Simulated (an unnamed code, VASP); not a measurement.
# Cross-check of PtSe2 (Sudovikovite) between VASP and the unnamed code, part 2 of 2

Wanted: the spread between two codes on one cell, functional and k mesh. The cell is taken from a series of runs on this material, whose earlier steps may have relaxed, scaled, displaced or heated it; both programs get it as it stands.

VASP 6.6.1 and the unnamed code.

So far: The starting structure; VASP: zone-centre phonons, PBEsol.

## Step 3: unnamed code: zone-centre phonons, PBEsol

Level of this step: the unnamed code beside VASP: Kohn-Sham DFT, plane waves, PBEsol (unnamed code).

The unnamed code runs on its PAW soft_1 files.

The same cell, functional, mesh and smearing now go to the unnamed code.

input.yaml

```yaml
crystal:
  lattice:
    - [3.7602634912, 0.0, 0.0]
    - [-1.8801317456, 3.2564837083, 0.0]
    - [0.0, 0.0, 4.8632478767]
  atoms:
    - { symbol: Pt, position: [0.0, 0.0, 0.0] }
    - { symbol: Se, position: [0.3333333333, 0.6666666667, 0.2607220844] }
    - { symbol: Se, position: [0.6666666667, 0.3333333333, 0.7392779156] }
kpoints:
  mp_grid: { grid: [15, 15, 10] }
hamiltonian:
  xc: pbesol
  pseudopotentials: { kind: paw, paw: { folder: soft_1 }, xc_functional: pbe }
scf:
  occupations: { method: methfessel_paxton, width: 0.2 }
output:
  eigenvalues: true
phonons:
  method: dfpt
basis:
  ecutwfc: 340
```

The run is started by

```sh
dft run input.yaml --threads 4 --pin off --max-ram 8192MiB --backend cpu --events-out ev --progress --plain --runs-dir out
```

Numbers of over 12 decimals in the logs are rounded to 6 here.

What it wrote:

```text
Warning: basis.ecutwfc = 340 eV is below the records' recommended 420 eV, and the density's cutoff is lower with it unless basis.ecutrho_ratio is high enough to keep the records' density cutoff: compare with a run at a higher cutoff
Engine: dft, x86_64-unknown-linux-gnu
Pseudopotentials: kind: paw
Pseudopotential: Pt, paw, valence charge 18, recommended cutoff 420 eV (normal), soft_1/Pt.paw
Pseudopotential: Se, paw, valence charge 16, recommended cutoff 420 eV (normal), soft_1/Se.paw
Functional definition: PBEsol
  exchange = pbesol_x
  correlation = pbesol_c
Crystal: 3 atoms, lattice volume = 59.552 Å³
Basis set: ecut = 340 eV, 855 PW (Γ), exchange–correlation on 48×48×60 points (8 copies of the dense FFT grid, shifted against one another)
Bands: 30, of which v1, the nominal top of the filled ones, is band 25 counted from 1 (24 counted from 0)
Symmetry: 12 space group operations
k-points: 608 of 2250 (irreducible under 2 space group operations, time reversal used)
Non-local potential: Pt, projectors of the file, l = 0: 3, l = 1: 2, l = 2: 2, l = 3: 1
Non-local potential: Se, projectors of the file, l = 0: 2, l = 1: 2, l = 2: 3, l = 3: 1
PAW form: soft (Blöchl's): semilocal exchange-correlation on the pseudo side does not see the compensation charge
PAW frozen core: Pt, regenerated for the run's functional, and the local potential with it (the file was generated under x = pbe(κ = 0.804, μ = 0.219515), c = pbe(β = 0.066725))
PAW frozen core: Se, regenerated for the run's functional, and the local potential with it (the file was generated under x = pbe(κ = 0.804, μ = 0.219515), c = pbe(β = 0.066725))
PAW one-centre angular grid: Pt, 590 points (default); XC on 64 Gauss nodes
PAW one-centre angular grid: Se, 590 points (default); XC on 64 Gauss nodes
Initial density: superposition of atomic densities (chi_scale 0.1, normalization cell, long waves kept (reshape's long-wave potential 0.01 eV rms))
Initial wavefunctions: pseudopotential atomic-orbital guess
Functional: x = pbesol(κ = 0.804, μ = 0.123457), c = pbesol(β = 0.046)
SCF iter   1: F=—  HF=-23235.254119 eV  |F-HF|=—  |Δ(HF+E_count)|=         —  Δρ=5.05e-2  dr2=7.91e-1  ethr=3.10e-3  ⟨swp⟩=4.9  Hψ=65690  notcnv=0
preconditioner: auto → LDOS  [metal: Δε(μ)=0.022 eV  Ē_g=10.074 eV  σ=0.200 eV  W_gap=0.09  n_scr=22 (ndim 8)  ℏωp=22.6 eV  f_vac=0.012  D(μ)=0.63/eV (n_scr^D=2)  β→1.0]
SCF iter   2: F=—  HF=-23235.138325 eV  |F-HF|=—  |Δ(HF+E_count)|=   1.16e-1  S|Δr|=    0.00e0  Δρ=2.20e-2  dr2=3.23e-1  ethr=1.58e-3  ⟨swp⟩=2.0  Hψ=40553  notcnv=0  defer=195
SCF iter   3: F=—  HF=-23235.035017 eV  |F-HF|=—  |Δ(HF+E_count)|=   1.03e-1  S|Δr|=    0.00e0  Δρ=4.90e-3  dr2=1.76e-2  ethr=6.46e-4  ⟨swp⟩=2.0  Hψ=35485  notcnv=0  defer=195
SCF iter   4: F=—  HF=-23235.029204 eV  |F-HF|=—  |Δ(HF+E_count)|=   5.81e-3  S|Δr|=    0.00e0  Δρ=1.04e-3  dr2=8.69e-4  ethr=3.52e-5  ⟨swp⟩=2.1  Hψ=26924  notcnv=0  defer=195
SCF iter   5: F=—  HF=-23235.029043 eV  |F-HF|=—  |Δ(HF+E_count)|=   1.61e-4  S|Δr|=    0.00e0  Δρ=1.61e-4  dr2=1.42e-5  ethr=1.74e-6  ⟨swp⟩=2.1  Hψ=22869  notcnv=0  defer=195
SCF iter   6: F=—  HF=-23235.029037 eV  |F-HF|=—  |Δ(HF+E_count)|=   6.70e-6  S|Δr|=    0.00e0  Δρ=2.45e-5  dr2=2.17e-7  ethr=2.84e-8  ⟨swp⟩=2.0  Hψ=25133  notcnv=0  defer=195
SCF iter   7: F=—  HF=-23235.029037 eV  |F-HF|=—  |Δ(HF+E_count)|=   8.10e-7  S|Δr|=    0.00e0  Δρ=2.88e-6  dr2=3.68e-9  ethr=4.34e-10  ⟨swp⟩=2.0  Hψ=26847  notcnv=0  defer=195
SCF iter   8: F=—  HF=-23235.029037 eV  |F-HF|=—  |Δ(HF+E_count)|=   4.73e-9  S|Δr|=    0.00e0  Δρ=4.16e-7  dr2=7.68e-11  ethr=7.36e-12  ⟨swp⟩=2.0  Hψ=29589  notcnv=0  defer=195
SCF iter   9: F=-23235.029037 eV  HF=-23235.029037 eV  |F-HF|=0.00e0  |Δ(HF+E_count)|=  3.64e-12  S|Δr|=    0.00e0  Δρ=6.99e-8  dr2=2.31e-12  ethr=1.00e-12  ⟨swp⟩=7.6  Hψ=95385  notcnv=0
SCF 1 converged in 9 iterations: F = -23235.029037 eV  dr2 = 2.31e-12
  greatest PAW one-centre occupation: 1.000 electrons in one spin orbital (limit 2), on the Pt atom at site 0 (counted from 0), in its partial waves of l = 0
DFPT response loops at Γ: preconditioner auto → Kerker (q_TF=auto, 2.650 Å⁻¹) (partly filled bands, converged f_vac=0.022); β = 1.00, the filter's whole step (`scf.mixing.beta` (0.50) is not read by the response loops under this deck's `scf.mixing.preconditioner`; to damp them name `kerker` or `kerker_dos`, under which they read `scf.mixing.beta`, and type it under 1.00, their step now; both keys bind the ground state too); Broyden in place of MSR1
SCF converged after 9 iterations
Stability not checked: this state was not tested for a lower state beside it, because cold or Methfessel-Paxton smearing, or corrected tetrahedra, fill the levels in a way that the test cannot read (fill_not_monotonic; see scf.lower_state_search)
Free energy (F): -23235.029037 eV
Harris-Foulkes:  -23235.029037 eV  (|F-HF|=0.00e0)
Internal energy: -23235.029675 eV  (E = F + TS)
E sigma→0 (E₀):  -23235.029197 eV
Entropy (-TS):   0.000638 eV (0.213 meV/atom)
Fermi energy:    13.140149 eV
--- Per-component energies (eV) ---
  E_band       = -965.000970
  E_kinetic    = 818.020321
  E_local      = -6956.630286  (includes V_loc(G=0)·N_el)
  E_nonlocal   = -497.266076
  E_hartree    = 3411.951571
  E_xc         = -400.433926
  E_vxc        = -452.001109  (∫ρ·V_xc dr)
  E_paw        = -13519.555087  (= ΣΔE_a)
  E_vpaw       = -701.034281  (= ΣTr[D̂ρ^β])
  E_aug_tail   = 0.007341  (compensation charges beyond the density's cutoff)
  E_ewald      = -6093.427468
  E_core_change = 2.303935  (= ΣΔE_core)
  E_smearing   = 0.000638  (= −TS)
  E_closure    = -0.000000  (closes the sum)
  Σ components = -23235.029037   (vs F -23235.029037, Δ=0.00e0)
--- Band table (eV; the first three rows and the last of 608) ---
  k-point 0: bands = [... 21 lower, 10.6617, 12.1160, 12.1160, 13.8749, 14.3349, 14.3349, 16.4153, 17.1934, ... 1 higher]
  k-point 1: bands = [... 21 lower, 10.6550, 12.0413, 12.0413, 13.5646, 14.4477, 14.4477, 16.5220, 17.4901, ... 1 higher]
  k-point 2: bands = [... 21 lower, 10.6273, 11.8661, 11.8661, 12.8782, 14.7332, 14.7332, 16.8333, 18.1349, ... 1 higher]
  k-point 607: bands = [... 21 lower, 9.8138, 10.0826, 10.5612, 11.9253, 13.8757, 14.2638, 17.6956, 20.0689, ... 1 higher]
--- Phonons (Γ-DFPT): 4 representative perturbations + reference, on 608 of 2250 k-points (Σ response iterations 16) ---
  k mesh reduced under 2 symmetry operations, with k and −k counted as one. Each operation leaves every solved perturbation unchanged. A smaller set is not used because it would not reduce the number of displacements times k-points to solve
  ASR residual: 6.692e-5 → 0.000e0 eV/Å²; symmetrization residual: 6.874e-6 eV/Å²
  ASR residual per site (eV/Å²): 6.69e-5 2.44e-5 2.44e-5
  Γ frequencies (cm⁻¹): 0.00 0.00 0.00 162.98 162.98 200.49 213.23 213.23 217.91
  non-analytic LO–TO correction: not included (Born effective charges unavailable; polar crystals: no LO–TO splitting at Γ)
```

It took 3.5 min on 4 threads of Intel Xeon at 2.50GHz (Skylake/Cascade Lake), shared host; peak memory 2.6 GiB.

## Step 4: Side by side

Known differences besides the potentials themselves: the data sets hold 50 valence electrons in the unnamed code (on its PAW soft_1 files) and 22 in VASP; the cutoff is 340 eV in the unnamed code and 500 eV in VASP; the unnamed code makes its cores anew for this functional, VASP keeps those of its PBE data sets; the unnamed code's log warns that its cutoff lies below the recommended one. Total energies have different zeros and are not compared.

Both answers:

| quantity | unnamed code | VASP | difference |
| --- | --- | --- | --- |
| optical mode 1 to 2 (cm⁻¹) | 163.0 | 163.5 | -0.32 % |
| optical mode 3 (cm⁻¹) | 200.5 | 201.1 | -0.28 % |
| optical mode 4 to 5 (cm⁻¹) | 213.2 | 214.2 | -0.46 % |
| optical mode 6 (cm⁻¹) | 217.9 | 218.4 | -0.24 % |

Modes are paired by rising frequency, not by their patterns, so a pair may set unlike modes beside each other; they are those without the splitting of longitudinal modes.

## Step 5: What came out

```
r.m.s. difference of the optical zone-centre modes, each program's sorted by frequency (zone-centre phonons, PBEsol) : 0.72 cm⁻¹
```

**Reading.** The r.m.s. difference of the optical zone-centre modes, each program's sorted by frequency is 0.72 cm⁻¹ (zone-centre phonons, PBEsol). The data sets hold unlike numbers of valence electrons (50 in the unnamed code and 22 in VASP), so part of the differences may come from the potentials. How closely two codes agree says nothing of how well the functional describes the real material.

[Lines on the potential files, build, host, timing and source positions are cut from VASP's logs without a mark.]

[Logs are printed without paths, hosts, clocks, repeated set-up lines and the standing remarks that a program may print on its own settings, such as how far it seeks lower states.]

[Hosts, paths, dates, database ids (printed as entryN), source tags and the programs' standing remarks are cut or masked in the printed files.]

[VASP runs that did not converge can be left out without a line of their own.]
